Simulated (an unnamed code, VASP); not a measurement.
# CsPbCl3: VASP beside the unnamed code, part 2 of 2

One calculation is typed for both programs; each brings its own data sets. How far apart do they land? The cell is taken from a series of runs on this material, whose earlier steps may have relaxed, scaled, displaced or heated it; both programs get it as it stands.

VASP 6.6.1 and the unnamed code.

So far: The structure; VASP: relaxation of cell and atoms, PBEsol, pair 1; the unnamed code: relaxation of cell and atoms, PBEsol, pair 1.

**4. Differences**

Known differences besides the potentials themselves: fixed occupations in the unnamed code, narrow Gaussian smearing in VASP; the cutoff is 420 eV in the unnamed code and 500 eV in VASP; the unnamed code makes its cores anew for this functional, VASP keeps those of its PBE data sets; the unnamed code adds a Pulay correction to the stress that steers its cell, VASP none. Total energies have different zeros and are not compared.

The two programs side by side:

| quantity | unnamed code | VASP | difference |
| --- | --- | --- | --- |
| volume (Å³) | 177.38 | 177.17 | +0.12 % |
| edge a after relaxation, in the typed setting (Å) | 5.619 | 5.616 | +0.04 % |

**5. VASP: relaxation of cell and atoms, PBEsol, pair 2**

The relaxed volume is the usual yardstick between codes: in a stiff, nearly cubic crystal its relative difference is about their pressure difference at one cell divided by the bulk modulus. This pair takes another cell of the material, with 10 atoms against 5 for the pair before.

File INCAR:

```
SYSTEM = CsPbCl3
PREC = Accurate
ENCUT = 500
EDIFF = 1E-07
NELM = 120
ISMEAR = 0
SIGMA = 0.01
LREAL = .FALSE.
ALGO = Normal
GGA = PS
NBANDS = 54
LORBIT = 11
LWAVE = .FALSE.
LCHARG = .FALSE.
ISIF = 3
IBRION = 2
NSW = 80
EDIFFG = -0.005
LASPH = .TRUE.
GGA_COMPAT = .FALSE.
NELMIN = 4
EFERMI = MIDGAP
KPAR = 2
```

File POSCAR:

```
CsPbCl3
1.0
   -3.8875060000      3.8875060000      5.6922260000
    3.8875060000     -3.8875060000      5.6922260000
    3.8875060000      3.8875060000     -5.6922260000
Cs Pb Cl
2 2 6
Direct
    0.7500000000      0.2500000000      0.5000000000
    0.2500000000      0.7500000000      0.5000000000
    0.0000000000      0.0000000000      0.0000000000
    0.5000000000      0.5000000000      0.0000000000
    0.6862500019      0.1862500019      0.8725000039
    0.3137499981      0.8137501267      0.1275001248
    0.1862500019      0.3137501267      0.5000001286
    0.8137501267      0.6862500019      0.5000001286
    0.7500000000      0.7500000000      0.0000000000
    0.2500000000      0.2500000000      0.0000000000
```

File KPOINTS:

```
Automatic mesh
0
Gamma
6 6 6
0 0 0
```

PAW data sets: Cs_sv, Pb_d and Cl (PBE family, release 64).

On the command line:

```bash
$ mpirun -np 2 vasp_std
```

Numbers of over 12 decimals in the logs are rounded to 6 here.

The log of the run:

```text
[banner, memory and clock lines left out]
running    2 mpi-ranks, on    1 nodes
[...]
[... a notice as in an earlier step ...]

 LDA part: xc-table for (Slater+PW92), standard interpolation
 POSCAR, INCAR and KPOINTS ok, starting setup
[...]
entering main loop
       N       E                     dE             d eps       ncg     rms          rms(c)
DAV:   1     0.862847830708E+03    0.86285E+03   -0.37076E+04  3240   0.143E+03
DAV:   2     0.967802307966E+02   -0.76607E+03   -0.73363E+03  3786   0.350E+02
DAV:   3    -0.326772059971E+02   -0.12946E+03   -0.12796E+03  4236   0.165E+02
DAV:   4    -0.381911353446E+02   -0.55139E+01   -0.54953E+01  4248   0.408E+01
[...]
DAV:  14    -0.369073521945E+02   -0.39847E-06   -0.97311E-07  3956   0.520E-03    0.215E-03
DAV:  15    -0.369073525699E+02   -0.37541E-06   -0.86902E-07  3634   0.562E-03    0.756E-04
DAV:  16    -0.369073525948E+02   -0.24927E-07   -0.60333E-08  2368   0.133E-03
   1 F= -.36907353E+02 E0= -.36907353E+02  d E =-.369074E+02
[...]
N       E                     dE             d eps       ncg     rms          rms(c)
DAV:   1    -0.369083336026E+02   -0.98103E-03   -0.25230E-02  4512   0.118E+00    0.173E-01
DAV:   2    -0.369075256446E+02    0.80796E-03   -0.17504E-03  4478   0.291E-01    0.573E-02
DAV:   3    -0.369074009850E+02    0.12466E-03   -0.46019E-04  4420   0.153E-01    0.270E-02
DAV:   4    -0.369074023612E+02   -0.13762E-05   -0.19186E-05  5036   0.260E-02    0.143E-02
DAV:   5    -0.369074053213E+02   -0.29601E-05   -0.39939E-06  4358   0.132E-02    0.447E-03
DAV:   6    -0.369074067384E+02   -0.14171E-05   -0.43078E-07  3352   0.368E-03    0.797E-04
DAV:   7    -0.369074068884E+02   -0.15004E-06   -0.42089E-08  2230   0.151E-03    0.282E-04
DAV:   8    -0.369074067991E+02    0.89371E-07   -0.17024E-08  2112   0.113E-03
   2 F= -.36907407E+02 E0= -.36907407E+02  d E =-.542042E-04
 trial-energy change:   -0.000054  1 .order   -0.000057   -0.000096   -0.000018
 step:   1.3371(harm=  1.2324)  dis= 0.00016  next Energy=   -36.907410 (dE=-0.571E-04)
 reached required accuracy - stopping structural energy minimisation
```

Parts of OUTCAR (step 5):

```text
  Total       -0.0194164     -0.0194164     -0.0002946      0.0000000     -0.0000000      0.0000000
  in kB       -0.0905094     -0.0905094     -0.0013733      0.0000000     -0.0000000      0.0000000
  external PRESSURE =      -0.0607974 kB  Pullay stress =       0.0000000 kB

 POSITION                                       TOTAL-FORCE (eV/Angst)
 -----------------------------------------------------------------------------------
     -0.00000      3.88583      2.84530         0.000000     -0.000000     -0.000000
      3.88583     -0.00000      2.84530        -0.000000     -0.000000     -0.000000
      0.00000      0.00000      0.00000        -0.000000     -0.000000     -0.000000
      0.00000      0.00000      5.69060        -0.000000     -0.000000     -0.000000
      1.44759      5.33343     -0.00000         0.001400      0.001400      0.000000
      2.43824     -1.44759      5.69060        -0.001400     -0.001400      0.000000
      2.43824      1.44759      0.00000        -0.001400      0.001400     -0.000000
      1.44759      2.43824      5.69060         0.001400     -0.001400      0.000000
      0.00000      0.00000      8.53589         0.000000     -0.000000     -0.000000
      0.00000      0.00000      2.84530         0.000000     -0.000000     -0.000000
 -----------------------------------------------------------------------------------
    total drift:                               -0.001713     -0.000927      0.000001

  FREE ENERGIE OF THE ION-ELECTRON SYSTEM (eV)
  ---------------------------------------------------
  free  energy   TOTEN  =       -36.9074067991 eV

  energy  without entropy=      -36.9074067991  energy(sigma->0) =      -36.90740680

[... 1 part as in an earlier step ...]

[... 3 further parts left out ...]
[key lines of the parts left out:]
E-fermi :   2.4709
```

**6. The unnamed code: relaxation of cell and atoms, PBEsol, pair 2**

The same cell, functional and mesh now go to the unnamed code, which takes its cutoff from its data sets.

The cell is taken from a series of runs on this material, whose earlier steps may have relaxed, scaled, displaced or heated it; both programs get it as it stands.

File input.yaml:

```yaml
crystal:
  lattice:
    - [-3.887506347, 3.887506347, 5.6922261551]
    - [3.887506347, -3.887506347, 5.6922261551]
    - [3.887506347, 3.887506347, -5.6922261551]
  atoms:
    - { symbol: Cs, position: [0.75, 0.25, 0.5] }
    - { symbol: Cs, position: [0.25, 0.75, 0.5] }
    - { symbol: Pb, position: [0.0, 0.0, 0.0] }
    - { symbol: Pb, position: [0.5, 0.5, 0.0] }
    - { symbol: Cl, position: [0.6862499373, 0.1862499373, 0.8724998746] }
    - { symbol: Cl, position: [0.3137500627, 0.8137500627, 0.1275001254] }
    - { symbol: Cl, position: [0.1862499373, 0.3137500627, 0.5] }
    - { symbol: Cl, position: [0.8137500627, 0.6862499373, 0.5] }
    - { symbol: Cl, position: [0.75, 0.75, 0.0] }
    - { symbol: Cl, position: [0.25, 0.25, 0.0] }
kpoints:
  mp_grid: { grid: [6, 6, 6] }
hamiltonian:
  xc: pbesol
  pseudopotentials: { kind: paw, paw: { folder: soft_1 }, xc_functional: pbe }
scf:
  occupations: { method: fixed }
output:
  forces: true
  stress: true
  eigenvalues: true
relax:
  adjacent_minimum: "off"
  f_tol: 0.001
  max_steps: 60
  cell: { stress_tol: 0.01 }
```

On the command line:

```bash
$ dft run input.yaml --threads 4 --pin off --max-ram 10240MiB --backend cpu --events-out ev --progress --plain --runs-dir out
```

The log of the run:

```text
[...]
Crystal: 10 atoms, lattice volume = 344.100 Å³
Basis set: ecut = 420 eV, 6695 PW (Γ), exchange–correlation on 108×108×108 points (8 copies of the dense FFT grid, shifted against one another)
Bands: 54, of which v1, the nominal top of the filled ones, is band 44 counted from 1 (43 counted from 0)
Symmetry: 16 space group operations
[...]
k-points: 30 of 216
[...]
- { symbol: Cs, position: [0.250000, 0.75, 0.5] }
    - { symbol: Pb, position: [0.0, 0.0, 0.0] }
    - { symbol: Pb, position: [0.5, 0.5, 0.0] }
    - { symbol: Cl, position: [0.6862499373, 0.186250, 0.872500] }
    - { symbol: Cl, position: [0.313750, 0.8137500627, 0.127500] }
    - { symbol: Cl, position: [0.1862499373, 0.3137500627, 0.5] }
    - { symbol: Cl, position: [0.813750, 0.686250, 0.5] }
    - { symbol: Cl, position: [0.750000, 0.750000, 0.0] }
    - { symbol: Cl, position: [0.25, 0.25, 0.0] }
[key lines of the parts left out:]
SCF converged after 6 iterations
Free energy (F): -41066.109794 eV
Fermi energy:    3.810943 eV
P = ⅓ Tr σ = -0.0041 GPa (-0.041 kbar)
```

It took 25 s on 4 threads of Arm Neoverse V1, shared host; peak memory 1 GiB.

**7. Side by side**

The two programs side by side:

| quantity | unnamed code | VASP | difference |
| --- | --- | --- | --- |
| volume (Å³) | 344.10 | 343.70 | +0.11 % |
| edge a after relaxation, in the typed setting (Å) | 7.914 | 7.911 | +0.04 % |

**8. The unnamed code: relaxation of cell and atoms, PBEsol, pair 3**

The relaxed volume is the usual yardstick between codes: in a stiff, nearly cubic crystal its relative difference is about their pressure difference at one cell divided by the bulk modulus.

The cell is taken from a series of runs on this material, whose earlier steps may have relaxed, scaled, displaced or heated it; both programs get it as it stands.

input.yaml, the sections that differ from step 6:

```yaml
crystal:
  lattice:
    - [3.9907984335, 2.3040885499, 6.275408913]
    - [-3.9907984335, 2.3040885499, 6.275408913]
    - [0.0, -4.6081770997, 6.275408913]
  atoms:
    - { symbol: Cs, position: [0.75, 0.75, 0.75] }
    - { symbol: Cs, position: [0.25, 0.25, 0.25] }
    - { symbol: Pb, position: [0.5, 0.5, 0.5] }
    - { symbol: Pb, position: [0.0, 0.0, 0.0] }
    - { symbol: Cl, position: [0.3157690529, 0.75, 0.1842309471] }
    - { symbol: Cl, position: [0.6842309471, 0.25, 0.8157690529] }
    - { symbol: Cl, position: [0.25, 0.8157690529, 0.6842309471] }
    - { symbol: Cl, position: [0.75, 0.1842309471, 0.3157690529] }
    - { symbol: Cl, position: [0.1842309471, 0.3157690529, 0.75] }
    - { symbol: Cl, position: [0.8157690529, 0.6842309471, 0.25] }
# kpoints, hamiltonian, scf, output, relax: as in step 6
```

The log of the run:

```text
[...]
Crystal: 10 atoms, lattice volume = 346.220 Å³
Basis set: ecut = 420 eV, 6735 PW (Γ), exchange–correlation on 108×108×108 points (8 copies of the dense FFT grid, shifted against one another)
Bands: 54, of which v1, the nominal top of the filled ones, is band 44 counted from 1 (43 counted from 0)
Symmetry: 12 space group operations
[...]
k-points: 32 of 216
[...]
- { symbol: Pb, position: [0.5, 0.5, 0.500000] }
    - { symbol: Pb, position: [0.0, 0.0, 0.0] }
    - { symbol: Cl, position: [0.315769, 0.75, 0.184231] }
    - { symbol: Cl, position: [0.6842309471, 0.25, 0.815769] }
    - { symbol: Cl, position: [0.25, 0.8157690529, 0.6842309471] }
    - { symbol: Cl, position: [0.75, 0.184231, 0.315769] }
    - { symbol: Cl, position: [0.184231, 0.3157690529, 0.750000] }
    - { symbol: Cl, position: [0.8157690529, 0.6842309471, 0.250000] }
[key lines of the parts left out:]
SCF converged after 6 iterations
Free energy (F): -41066.088565 eV
Fermi energy:    3.778229 eV
P = ⅓ Tr σ = -0.0034 GPa (-0.034 kbar)
```

Elapsed: 26 s, on 4 threads of Arm Neoverse V1, shared host; peak memory 1 GiB.

**9. VASP: relaxation of cell and atoms, PBEsol, pair 3**

The same cell, functional and mesh now go to VASP, with its own data sets.

INCAR is that of step 5.

File POSCAR:

```
CsPbCl3
1.0
    3.9907980000      2.3040890000      6.2754090000
   -3.9907980000      2.3040890000      6.2754090000
    0.0000000000     -4.6081770000      6.2754090000
Cs Pb Cl
2 2 6
Direct
    0.7499999325      0.7499999325      0.7500000952
    0.2499999952      0.2499999952      0.2500000494
    0.4999999373      0.4999999373      0.5000000458
    0.0000000000      0.0000000000      0.0000000000
    0.3157689712      0.7499999195      0.1842310696
    0.6842309565      0.2500000082      0.8157690751
    0.2499999822      0.8157690339      0.6842310238
    0.7499999455      0.1842308938      0.3157691209
    0.1842308808      0.3157689842      0.7500000952
    0.8157690469      0.6842309435      0.2500000494
```

KPOINTS is that of step 5.

On the command line:

```bash
$ mpirun -np 2 vasp_std
```

The log of the run:

```text
[... set-up lines as in an earlier step ...]
 entering main loop
       N       E                     dE             d eps       ncg     rms          rms(c)
DAV:   1     0.859770792893E+03    0.85977E+03   -0.37249E+04  3456   0.143E+03
DAV:   2     0.919423318000E+02   -0.76783E+03   -0.73792E+03  4090   0.349E+02
DAV:   3    -0.329635285975E+02   -0.12491E+03   -0.12404E+03  4514   0.163E+02
DAV:   4    -0.381678227896E+02   -0.52043E+01   -0.51883E+01  4512   0.404E+01
[...]
DAV:  14    -0.368867338039E+02    0.19195E-06   -0.48139E-07  3992   0.403E-03    0.905E-04
DAV:  15    -0.368867339125E+02   -0.10864E-06   -0.13218E-07  2618   0.308E-03    0.391E-04
DAV:  16    -0.368867339346E+02   -0.22102E-07   -0.29248E-08  2304   0.129E-03
   1 F= -.36886734E+02 E0= -.36886734E+02  d E =-.368867E+02
[...]
N       E                     dE             d eps       ncg     rms          rms(c)
DAV:   1    -0.368877703768E+02   -0.10365E-02   -0.26725E-02  4816   0.121E+00    0.178E-01
DAV:   2    -0.368869200091E+02    0.85037E-03   -0.18595E-03  4816   0.300E-01    0.588E-02
DAV:   3    -0.368867891936E+02    0.13082E-03   -0.48193E-04  4734   0.157E-01    0.278E-02
DAV:   4    -0.368867904013E+02   -0.12076E-05   -0.19158E-05  5408   0.263E-02    0.147E-02
DAV:   5    -0.368867934528E+02   -0.30515E-05   -0.41631E-06  4662   0.137E-02    0.446E-03
DAV:   6    -0.368867948947E+02   -0.14419E-05   -0.48302E-07  3600   0.400E-03    0.764E-04
DAV:   7    -0.368867950112E+02   -0.11655E-06   -0.41991E-08  2316   0.166E-03    0.272E-04
DAV:   8    -0.368867949253E+02    0.85935E-07   -0.17179E-08  2304   0.113E-03
   2 F= -.36886795E+02 E0= -.36886795E+02  d E =-.609906E-04
 trial-energy change:   -0.000061  1 .order   -0.000064   -0.000103   -0.000025
 step:   1.4619(harm=  1.3174)  dis= 0.00021  next Energy=   -36.886800 (dE=-0.664E-04)
 reached required accuracy - stopping structural energy minimisation
```

Hardware: 2 MPI ranks of AMD EPYC 7R43 (Zen 3), shared host.

Parts of OUTCAR (step 9):

```text
  Total       -0.0005874     -0.0005874     -0.0440940      0.0000000     -0.0000000      0.0000000
  in kB       -0.0027213     -0.0027213     -0.2042909      0.0000000     -0.0000000      0.0000000
  external PRESSURE =      -0.0699112 kB  Pullay stress =       0.0000000 kB

 POSITION                                       TOTAL-FORCE (eV/Angst)
 -----------------------------------------------------------------------------------
     -0.00000     -0.00000     14.11243        -0.000000     -0.000000     -0.000000
     -0.00000      0.00000      4.70414         0.000000     -0.000000      0.000000
     -0.00000     -0.00000      9.40829         0.000000     -0.000000      0.000000
     -3.98947     -2.30332     12.54438        -0.000000     -0.000000      0.000000
     -1.73243      1.60600      7.84024        -0.001001     -0.001734      0.000000
      1.73243     -1.60600     10.97633         0.001001      0.001734     -0.000000
     -2.25705     -0.69733     10.97633         0.001001     -0.001734      0.000000
      2.25705      0.69733      7.84024        -0.001001      0.001734     -0.000000
     -0.52462     -2.30332      7.84024         0.002003     -0.000000      0.000000
      0.52462      2.30332     10.97633        -0.002003     -0.000000     -0.000000
 -----------------------------------------------------------------------------------
    total drift:                                0.000119      0.002809      0.003504

  FREE ENERGIE OF THE ION-ELECTRON SYSTEM (eV)
  ---------------------------------------------------
  free  energy   TOTEN  =       -36.8867949253 eV

  energy  without entropy=      -36.8867949253  energy(sigma->0) =      -36.88679493

[... 1 part as in an earlier step ...]

[... 3 further parts left out ...]
[key lines of the parts left out:]
E-fermi :   2.4689
```

The run keeps the 12 symmetry operations of its start, so it cannot find a distortion of lower symmetry.

**10. Differences**

Both answers:

| quantity | unnamed code | VASP | difference |
| --- | --- | --- | --- |
| volume (Å³) | 346.22 | 345.81 | +0.12 % |
| edge a after relaxation, in the typed setting (Å) | 7.786 | 7.782 | +0.04 % |

**11. What came out**

```yaml
difference_in_volume_relaxation_of_cell_and_atoms_pbesol_pair_1: 0.12 %
difference_in_volume_relaxation_of_cell_and_atoms_pbesol_pair_2: 0.11 %
difference_in_volume_relaxation_of_cell_and_atoms_pbesol_pair_3: 0.12 %
```

The difference in volume is 0.12 % (relaxation of cell and atoms, PBEsol, pair 1), within the 1.2 % picked in this series as the mark of a large difference, as far as the stopping tolerances let one tell. Such differences can come from data sets, numerical settings and the points named under the comparisons, not from the functional's error against experiment.

[Lines on the potential files, build, host, timing and source positions are cut from VASP's logs without a mark.]

[Logs are printed without paths, hosts, clocks, repeated set-up lines and the standing remarks that a program may print on its own settings, such as how far it seeks lower states.]

[Hosts, paths, dates, database ids (printed as entryN), source tags and the programs' standing remarks are cut or masked in the printed files.]

[VASP runs that did not converge can be left out without a line of their own.]
